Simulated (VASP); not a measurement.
# Si (P6_422) in VASP: further runs, part 2 of 2

VASP 6.6.1. The steps go on from the part before.

### Step 4. Relaxation of cell and atoms, PBE

INCAR

```
PREC     = Accurate       # precision mode
ENCUT    = 600            # plane-wave cutoff, eV
EDIFF    = 1E-6           # SCF threshold, eV
ISMEAR   = 0              # smearing method
SIGMA    = 0.1            # smearing width, eV
LREAL    = False          # projectors in reciprocal space
LASPH    = True           # aspherical terms in the spheres
NELM     = 60             # most SCF steps
ALGO     = Normal         # electronic algorithm
ISIF     = 3              # what is computed and relaxed
LWAVE    = False          # write WAVECAR
LCHARG   = False          # write CHGCAR
GGA      = PE             # functional
IBRION   = 2              # ionic algorithm
NSW      = 90             # ionic steps
EDIFFG   = -0.04          # ionic threshold
```

KPOINTS

```
Automatic mesh
0
Gamma
  6 6 4
```

POSCAR

```
Si
1.0
    3.5861119000      0.0000000000      0.0000000000
   -1.7930559500      3.1056640000      0.0000000000
    0.0000000000      0.0000000000      3.9268503100
Si
3
Direct
    0.0000000000      0.5000000000      0.3333333300
    0.5000000000      0.5000000000      0.6666666700
    0.5000000000      0.0000000000      0.0000000000
```

Potentials or basis: VASP PAW PBE potentials, release 64 (Si).

Run with:

```sh
$ cat potpaw_PBE.64/Si/POTCAR > POTCAR
$ mpirun -np 1 vasp_std > vasp.out
```

OUTCAR:

```text
PREC = Accurate
   ENCUT = 600
   EDIFF = 1E-6
   ISMEAR = 0
   LREAL = False
   LASPH = True
   NELM = 60
   ISIF = 3
   GGA = PE
   IBRION = 2
   NSW = 90
   EDIFFG = -0.04

 ion  position               nearest neighbor table
   1  0.000  0.500  0.333-   3 2.22   3 2.22   2 2.22   2 2.22
   2  0.500  0.500  0.667-   3 2.22   3 2.22   1 2.22   1 2.22
   3  0.500  0.000  0.000-   1 2.22   2 2.22   2 2.22   1 2.22

  LATTYP: Found a hexagonal cell.
 ALAT       =     3.5861119000
 C/A-ratio  =     1.0950161120

  Lattice vectors:

 A1 = (   3.5861119000,   0.0000000000,   0.0000000000)
 A2 = (  -1.7930559500,   3.1056640000,   0.0000000000)
 A3 = (   0.0000000000,   0.0000000000,   3.9268503100)

Analysis of symmetry for initial positions (statically):
=====================================================================
 Subroutine PRICEL returns:
 Original cell was already a primitive cell.

 Routine SETGRP: Setting up the symmetry group for a
 hexagonal supercell.

 Subroutine GETGRP returns: Found 12 space group operations
 (whereof  4 operations were pure point group operations)
 out of a pool of 24 trial point group operations.

The static configuration has the point symmetry D_2 .
 The point group associated with its full space group is D_6 .

[... 168 lines left out ...]
  -------------------------------------------------------------------------------------
  Total        9.4844595      9.4844595      7.9745482     -0.0000000      0.0000000      0.0000000
  in kB      347.4565618    347.4565604    292.1420137     -0.0000000      0.0000000      0.0000000
  external PRESSURE =     329.0183786 kB  Pullay stress =       0.0000000 kB
[... 24 lines left out ...]
--------------------------------------- Ionic step        2  -------------------------------------------

 number of electron      12.0000001 magnetization

 E-fermi :   5.0859     XC(G=0):  -9.3016

 val. band max:        5.0774175885   @ k =   0.3333   0.3333   0.0000
 cond. band min:       5.2549144626   @ k =   0.5000   0.0000   0.5000
 fundamental gap:      0.1774968741
 Fermi energy:         5.0858540465

 k-point     1 :       0.0000    0.0000    0.0000
  band No.  band energies     occupation
      1      -6.1657      2.00000
      2       0.2891      2.00000
      3       0.2891      2.00000
      4       2.5715      2.00000
      5       4.8125      1.99989
      6       4.8125      1.99989
      7       6.3178      0.00000
      8       6.3178      0.00000
      9       9.3642      0.00000
     10       9.8037      0.00000
[... 405 lines left out ...]
--------------------------------------- Ionic step        6  -------------------------------------------

 number of electron      12.0000000 magnetization

 Free energy of the ion-electron system (eV)
  ---------------------------------------------------
  ext. energy  EPLUGINS =         0.00000000
  ---------------------------------------------------
  free energy    TOTEN  =       -15.65311364 eV

  energy without entropy =      -15.65164639  energy(sigma->0) =      -15.65238001

 E-fermi :   7.2133     XC(G=0): -10.0355

 val. band max:        6.8551534357   @ k =   0.0000   0.0000   0.5000
 cond. band min:       7.2754567828   @ k =   0.5000   0.0000   0.5000
 fundamental gap:      0.4203033471
 Fermi energy:         7.2132559884

 k-point     1 :       0.0000    0.0000    0.0000
  band No.  band energies     occupation
      1      -5.5800      2.00000
      2       2.2029      2.00000
      3       2.2029      2.00000
      4       3.9660      2.00000
      5       6.5682      2.00000
      6       6.5682      2.00000
      7       8.1746      0.00000
      8       8.1746      0.00000
      9      10.8719      0.00000
     10      12.3097      0.00000
[... 288 lines left out ...]
  FREE ENERGIE OF THE ION-ELECTRON SYSTEM (eV)
  ---------------------------------------------------
  free  energy   TOTEN  =       -15.6531136417 eV

  energy  without entropy=      -15.6516463882  energy(sigma->0) =      -15.65238001

 reached required accuracy - stopping structural energy minimisation
```

OSZICAR:

```text
N       E                     dE             d eps       ncg     rms          rms(c)
DAV:   1     0.239822268485E+02    0.23982E+02   -0.56328E+03   420   0.115E+03
DAV:   2    -0.137263148151E+02   -0.37709E+02   -0.36345E+02   536   0.140E+02
DAV:   3    -0.150135809651E+02   -0.12873E+01   -0.12752E+01   548   0.247E+01
[... 44 lines left out ...]
DAV:   1    -0.156532150814E+02   -0.24226E-02   -0.80376E-02   492   0.159E+00    0.978E-02
DAV:   2    -0.156531953159E+02    0.19765E-04   -0.21903E-03   492   0.351E-01    0.555E-02
DAV:   3    -0.156531096338E+02    0.85682E-04   -0.35928E-04   512   0.111E-01    0.121E-02
DAV:   4    -0.156531130818E+02   -0.34480E-05   -0.21886E-05   478   0.333E-02    0.751E-03
DAV:   5    -0.156531136417E+02   -0.55991E-06   -0.14081E-06   336   0.867E-03
   6 F= -.15653114E+02 E0= -.15652380E+02  d E =-.971505E-02
```

CONTCAR:

```text
Si
   1.00000000000000
     3.9041837776890640   -0.0000000000000000    0.0000000000000000
    -1.9520918888445320    3.3811223246274276    0.0000000000000000
     0.0000000000000000    0.0000000000000000    4.1063795999023576
  Si
     3
Direct
     0.0000000000000000    0.5000000000000000    0.3333333300000021
     0.5000000000000000    0.5000000000000000    0.6666666699999979
     0.5000000000000000    0.0000000000000000    0.0000000000000000

  0.00000000E+00  0.00000000E+00  0.00000000E+00
  0.00000000E+00  0.00000000E+00  0.00000000E+00
  0.00000000E+00  0.00000000E+00  0.00000000E+00
```

It took 77 s on 1 thread of AMD EPYC 7R13, shared host; peak memory 0.13 GiB.

Results:

```yaml
Free_energy: -15.6531 eV
Relaxed_volume: 18.07 Å³/atom
Relaxed_cell: a = 3.904 Å, b = 3.904 Å, c = 4.106 Å, α = 90.00°, β = 90.00°, γ = 120.00°
Space_group_after_relaxing_to_0.05_Å: P6_422 (No. 181)
Energy_gained_by_relaxing: 304.8 meV/atom
Ionic_steps: 6
Pressure_after_relaxing: 0.0 GPa
Band_gap_on_the_k_mesh: zero (band 6 reaches 7.48 eV, above the bottom of band 7 at 7.28 eV)
```

Step by step:
```csv
step,energy change (eV),largest force (eV/Å),pressure (GPa),volume (Å³)
1,0.0000,0.0000,32.90,43.73
2,-0.4096,0.0000,-11.94,65.54
3,-0.9044,0.0000,-0.41,54.51
4,-0.9046,0.0000,-0.01,54.28
5,-0.9120,0.0000,-0.03,54.24
6,-0.9143,0.0000,0.04,54.21
```

Final structure:
```cif
data_structure
_symmetry_space_group_name_H-M 'P 1'
_symmetry_Int_Tables_number 1
_cell_length_a 3.9042
_cell_length_b 3.9042
_cell_length_c 4.1064
_cell_angle_alpha 90.000
_cell_angle_beta 90.000
_cell_angle_gamma 120.000
_cell_volume 54.21
loop_
_atom_site_label
_atom_site_type_symbol
_atom_site_fract_x
_atom_site_fract_y
_atom_site_fract_z
_atom_site_occupancy
Si1 Si 0.00000 0.50000 0.33333 1
Si2 Si 0.50000 0.50000 0.66667 1
Si3 Si 0.50000 0.00000 0.00000 1
```

Caveat: the k points lie up to 0.38 Å⁻¹ apart in the final cell; the volume moved by over 15 % at a fixed basis, so the end points are rough.

### Step 5. Summary

```tsv
task	cell	cutoff (eV)	gap on the mesh (eV)	pressure (GPa)
single point	a = 3.586, b = 3.586, c = 3.927 Å, angles 90.0, 90.0, 120.0°, 3 atoms	520	none	32.9
single point	a = 3.903, b = 3.903, c = 4.107 Å, angles 90.0, 90.0, 120.0°, 3 atoms	520	none	0.1
relaxation of cell and atoms	relaxed from a = 3.586, b = 3.586, c = 3.927 Å, angles 90.0, 90.0, 120.0°, 3 atoms	600	none	0.0
```

Alike in all rows: level PBE; potentials or basis VASP PAW PBE potentials, release 64 (Si); no spin polarisation; k mesh 6 × 6 × 4; smearing gaussian 0.1 eV.

Caveats: all runs use coarse meshes; the volume moved by over 15 % at a fixed basis, so the end points are rough (some runs).

Total energies depend on the potentials used, so only differences within one code and one set of settings carry meaning.
